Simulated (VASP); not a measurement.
# Au2S (P1) in VASP: further runs, part 2 of 2

VASP 6.6.1. The steps go on from the part before.

## (4) Single point, r2SCAN

POSCAR reads:

```
Au2S
1.0
    5.2798264155      0.0000000000      0.0000000000
    0.0000000000      5.2798264155      0.0000000000
    0.0000000000      0.0000000000      5.2798264155
S Au
2 4
Direct
   -0.0091213226     -0.0010792021     -0.0001920518
    0.4976267766      0.4918468517      0.5001016685
    0.2490002315      0.2477102270      0.2438661612
    0.2528804728      0.7513908011      0.7607250095
    0.7502386799      0.7459410007      0.2480835347
    0.7497517321      0.2564608935      0.7473400997
```

INCAR.step1 reads:

```
PREC     = Accurate       # precision mode
ENCUT    = 520            # plane-wave cutoff, eV
ISMEAR   = -1             # smearing method
SIGMA    = 0.02           # smearing width, eV
LREAL    = F              # projectors in reciprocal space
LASPH    = T              # aspherical terms in the spheres
NELM     = 80             # most SCF steps
NBANDS   = 37             # bands
GGA      = PE             # functional
ALGO     = Normal         # electronic algorithm
EDIFF    = 1E-4           # SCF threshold, eV
LWAVE    = T              # write WAVECAR
LCHARG   = F              # write CHGCAR
```

INCAR.step2 reads:

```
PREC     = Accurate       # precision mode
ENCUT    = 520            # plane-wave cutoff, eV
EDIFF    = 1E-6           # SCF threshold, eV
ISMEAR   = -1             # smearing method
SIGMA    = 0.02           # smearing width, eV
LREAL    = F              # projectors in reciprocal space
LASPH    = T              # aspherical terms in the spheres
NELM     = 80             # most SCF steps
ALGO     = Normal         # electronic algorithm
ISIF     = 2              # what is computed and relaxed
LWAVE    = F              # write WAVECAR
LCHARG   = T              # write CHGCAR
METAGGA  = R2SCAN         # meta-GGA
LMIXTAU  = T            
LELF     = T              # ELF
LVHAR    = T            
NBANDS   = 37             # bands
ISTART   = 1
```

KPOINTS reads:

```
regular mesh
0
Gamma
  4 4 4
```

Potentials or basis: VASP PAW PBE potentials, release 64 (S, Au).

Launch:

```
cat potpaw_PBE.64/S/POTCAR potpaw_PBE.64/Au/POTCAR > POTCAR
cp INCAR.step1 INCAR
mpirun -np 1 vasp_std > vasp.out
cp INCAR.step2 INCAR
mpirun -np 1 vasp_std > vasp.out
```

OUTCAR:

```text
PREC = Accurate
   ENCUT = 520
   EDIFF = 1E-6
   ISMEAR = -1
   LREAL = F
   LASPH = T
   NELM = 80
   ISIF = 2
   METAGGA = R2SCAN
   ISTART = 1

 ion  position               nearest neighbor table
   1  0.991  0.999  1.000-   5 2.26   4 2.28   3 2.29   6 2.29
   2  0.498  0.492  0.500-   6 2.24   3 2.28   5 2.31   4 2.33
   3  0.249  0.248  0.244-   2 2.28   1 2.29
   4  0.253  0.751  0.761-   1 2.28   2 2.33
   5  0.750  0.746  0.248-   1 2.26   2 2.31
   6  0.750  0.256  0.747-   2 2.24   1 2.29

  LATTYP: Found a simple cubic cell.
 ALAT       =     5.2798264155

  Lattice vectors:

 A1 = (   5.2798264155,   0.0000000000,   0.0000000000)
 A2 = (   0.0000000000,   5.2798264155,   0.0000000000)
 A3 = (   0.0000000000,   0.0000000000,   5.2798264155)

Analysis of symmetry for initial positions (statically):
=====================================================================
 Subroutine PRICEL returns:
 Original cell was already a primitive cell.

 Routine SETGRP: Setting up the symmetry group for a
 simple cubic supercell.

 Subroutine GETGRP returns: Found  1 space group operations
 (whereof  1 operations were pure point group operations)
 out of a pool of 48 trial point group operations.

The static configuration has the point symmetry C_1 .

Analysis of symmetry for dynamics (positions and initial velocities):
=====================================================================
 Subroutine PRICEL returns:
 Original cell was already a primitive cell.

 Routine SETGRP: Setting up the symmetry group for a
 simple cubic supercell.

 Subroutine GETGRP returns: Found  1 space group operations
 (whereof  1 operations were pure point group operations)
 out of a pool of 48 trial point group operations.

The dynamic configuration has the point symmetry C_1 .

 Subroutine INISYM returns: Found  1 space group operations
 (whereof  1 operations are pure point group operations),
 and found     1 'primitive' translations

----------------------------------------------------------------------------------------

                                     Primitive cell

  volume of cell :     147.1834

  direct lattice vectors                    reciprocal lattice vectors
     5.279826415  0.000000000  0.000000000     0.189400166  0.000000000  0.000000000
     0.000000000  5.279826415  0.000000000     0.000000000  0.189400166  0.000000000
     0.000000000  0.000000000  5.279826415     0.000000000  0.000000000  0.189400166

  length of vectors
     5.279826415  5.279826415  5.279826415     0.189400166  0.189400166  0.189400166

  position of ions in fractional coordinates (direct lattice)
     0.990878677  0.998920798  0.999807948
     0.497626777  0.491846852  0.500101669
     0.249000231  0.247710227  0.243866161
     0.252880473  0.751390801  0.760725009
     0.750238680  0.745941001  0.248083535
     0.749751732  0.256460893  0.747340100

  ion indices of the primitive-cell ions
   primitive index   ion index
                 1           1
                 2           2
                 3           3
[... 26 lines left out ...]
 ===========================================

 Found     36 irreducible k-points:

 Following reciprocal coordinates:
            Coordinates               Weight
  0.000000  0.000000  0.000000      1.000000
  0.250000  0.000000  0.000000      2.000000
  0.000000  0.250000  0.000000      2.000000
  0.000000  0.000000  0.250000      2.000000
  0.500000  0.000000  0.000000      1.000000
  0.000000  0.500000  0.000000      1.000000
[... 16 lines left out ...]
  0.250000  0.250000  0.250000      2.000000
 -0.250000  0.250000  0.250000      2.000000
 [... further k-points ...]
   k-points           NKPTS =     36   k-points in BZ     NKDIM =     36   number of bands    NBANDS=     37
   number of dos      NEDOS =    301   number of ions     NIONS =      6
   total plane-waves  NPLWV =  64000
   dimension x,y,z NGX =    40 NGY =   40 NGZ =   40
   dimension x,y,z NGXF=    80 NGYF=   80 NGZF=   80
   ions per type =               2   4
   NGX,Y,Z   is equivalent  to a cutoff of  12.59, 12.59, 12.59 a.u.
   NGXF,Y,Z  is equivalent  to a cutoff of  25.19, 25.19, 25.19 a.u.
 SYSTEM =  unknown system
   PREC   = accura    normal or accurate (medium, high low for compatibility)
   ISTART =      1    job   : 0-new  1-cont  2-samecut
   ICHARG =      0    charge: 1-file 2-atom 10-const
   ISPIN  =      1    spin polarized calculation?
   LNONCOLLINEAR =      F non collinear calculations
   LSORBIT =      F    spin-orbit coupling
   LASPH  =      T    aspherical Exc in radial PAW
   ENCUT  =  520.0 eV  38.22 Ry    6.18 a.u.   9.82  9.82  9.82*2*pi/ulx,y,z
   NELM   =     80;   NELMIN=  2; NELMDL=  0     # of ELM steps
   EDIFF  = 0.1E-05   stopping-criterion for ELM
   LREAL  =      F    real-space projection
   EDIFFG = 0.1E-04   stopping-criterion for IOM
   NSW    =      0    number of steps for IOM
   IBRION =     -1    ionic relax: 0-MD 1-quasi-New 2-CG
   NFREE  =      0    steps in history (QN), initial steepest desc. (CG)
   ISIF   =      2    stress and relaxation
   ISYM   =      2    0-nonsym 1-usesym 2-fastsym
   POTIM  = 0.5000    time-step for ionic-motion
   TEBEG  =    0.0;   TEEND  =   0.0 temperature during run
   PSTRESS=    0.0 pullay stress
   NELECT =      56.0000    total number of electrons
   NUPDOWN=      -1.0000    fix difference up-down
   EMIN   =  10.00;   EMAX   =-10.00  energy-range for DOS
   EFERMI =   0.00;   METHOD = LEGACY
   ISMEAR =    -1;   SIGMA  =   0.02  broadening in eV -4-tet -1-fermi 0-gaus
   EFERMI_NEDOS =   21; number of points for ismear=-14 and -15
   IALGO  =     38    algorithm
   IMIX   =      4    mixing-type and parameters
     AMIX     =   0.40;   BMIX     =  1.00
     AMIX_MAG =   1.60;   BMIX_MAG =  1.00
  volume/ion in A,a.u.               =      24.53       165.54
  Fermi-wavevector in a.u.,A,eV,Ry     =   1.186273  2.241730 19.146702  1.407243
  Thomas-Fermi vector in A             =   2.322449
   LORBIT       =      0    0 simple, 1 ext, 2 COOP (PROOUT), +10 PAW based schemes
   METAGGA = R2SCAN    functional components
   LHFCALC =     F    Hartree Fock is set to
   AEXX    =    0.0000 exact exchange contribution
   IVDW    =     0    specifies the selected vdW correction
   LEPSILON=     F    determine dielectric tensor
   LRPA    =     F    only Hartree local field effects (RPA)
 non-spin polarized calculation
  energy-cutoff  :      520.00
  volume of cell :      147.18
 maximum number of plane-waves:      3984
   NGX = 19   NGY = 19   NGZ = 19

 number of electron      56.0000008 magnetization

 Free energy of the ion-electron system (eV)
  ---------------------------------------------------
  ext. energy  EPLUGINS =         0.00000000
  ---------------------------------------------------
  free energy    TOTEN  =      -219.06859596 eV

  energy without entropy =     -219.06859596  energy(sigma->0) =     -219.06859596

 E-fermi :   3.5487     XC(G=0): -10.3029

 val. band max:        3.1146036336   @ k =   0.0000   0.0000   0.0000
 cond. band min:       5.4600759316   @ k =   0.0000   0.0000   0.0000
 fundamental gap:      2.3454722980
 Fermi energy:         3.5486600548

 k-point     1 :       0.0000    0.0000    0.0000
  band No.  band energies     occupation
      1     -11.5997      2.00000
      2     -10.1945      2.00000
      3      -3.8726      2.00000
      4      -3.7903      2.00000
      5      -3.7088      2.00000
      6      -0.5650      2.00000
[... 949 lines left out ...]
     36      10.9571      0.00000
     37      12.2435      0.00000

 [... further k-points ...]

------------------------ aborting loop because EDIFF is reached ----------------------------------------

  FORCE on cell =-STRESS in cart. coord.  units (eV):
  Direction    XX          YY          ZZ          XY          YZ          ZX
  --------------------------------------------------------------------------------------
  -------------------------------------------------------------------------------------
  Total       -0.0634932     -0.1321268     -0.1039631     -0.0982063     -0.7540393      0.7503214
  in kB       -0.6911601     -1.4382775     -1.1316990     -1.0690322     -8.2081568      8.1676856
  external PRESSURE =      -1.0870455 kB  Pullay stress =       0.0000000 kB

 VOLUME and BASIS-vectors are now :
 -----------------------------------------------------------------------------
  energy-cutoff  :      520.00
  volume of cell :      147.18
      direct lattice vectors                 reciprocal lattice vectors
     5.279826415  0.000000000  0.000000000     0.189400166  0.000000000  0.000000000
     0.000000000  5.279826415  0.000000000     0.000000000  0.189400166  0.000000000
     0.000000000  0.000000000  5.279826415     0.000000000  0.000000000  0.189400166

 POSITION                                       TOTAL-FORCE (eV/Angst)
 -----------------------------------------------------------------------------------
      5.23167      5.27413      5.27881         0.399954      0.207673     -0.098638
      2.62738      2.59687      2.64045        -0.206146      0.808758     -0.160376
      1.31468      1.30787      1.28757        -0.119501     -0.058865      0.101404
      1.33517      3.96721      4.01650         0.073436     -0.287918     -0.358915
      3.96113      3.93844      1.30984        -0.341463     -0.225372      0.254153
      3.95856      1.35407      3.94583         0.193720     -0.444275      0.262372
 -----------------------------------------------------------------------------------
    total drift:                                0.000433     -0.000214      0.000295

  FREE ENERGIE OF THE ION-ELECTRON SYSTEM (eV)
  ---------------------------------------------------
  free  energy   TOTEN  =      -219.0685959577 eV

  energy  without entropy=     -219.0685959577  energy(sigma->0) =     -219.06859596
```

Run time: 15 min. Hardware: 1 thread of Intel Xeon 8259CL, shared host; peak memory 0.35 GiB.

What came out:

```yaml
Free_energy: -219.0686 eV
Pressure: -0.1 GPa
Largest_force: 0.850 eV/Å
Band_gap_on_the_k_mesh: 2.35 eV
```

Forces in eV/Å, atoms in the order of the input:
```
S    0.400  0.208 -0.099
S   -0.206  0.809 -0.160
Au  -0.120 -0.059  0.101
Au   0.073 -0.288 -0.359
Au  -0.341 -0.225  0.254
Au   0.194 -0.444  0.262
```

Caveat: the atoms stand as in a frame of molecular dynamics; the PAW data sets were made with another functional, which shifts forces and pressure a little; spin-orbit coupling is left out, which moves the levels of the heavy elements. r2SCAN opens gaps a little over a GGA but as a rule still falls short of measured ones.

## (5) The runs side by side

| cell | gap on the mesh (eV) | pressure (GPa) | largest force (eV/Å) |
| --- | --- | --- | --- |
| as given, atomic positions A | 2.41 | -0.1 | 0.76 |
| as given, atomic positions B | 2.37 | -0.1 | 1.09 |
| as given, atomic positions C | 2.35 | -0.1 | 0.85 |

Alike in all rows: task single point; level r2SCAN; potentials or basis VASP PAW PBE potentials, release 64 (S, Au); no spin polarisation; k mesh 4 × 4 × 4; cutoff (eV) 520; smearing fermi-dirac 0.02 eV.

Caveats: the atoms stand as in a frame of molecular dynamics; the PAW data sets were made with another functional, which shifts forces and pressure a little; spin-orbit coupling is left out, which moves the levels of the heavy elements.

Absolute energies hang on the potentials; compare differences alone.
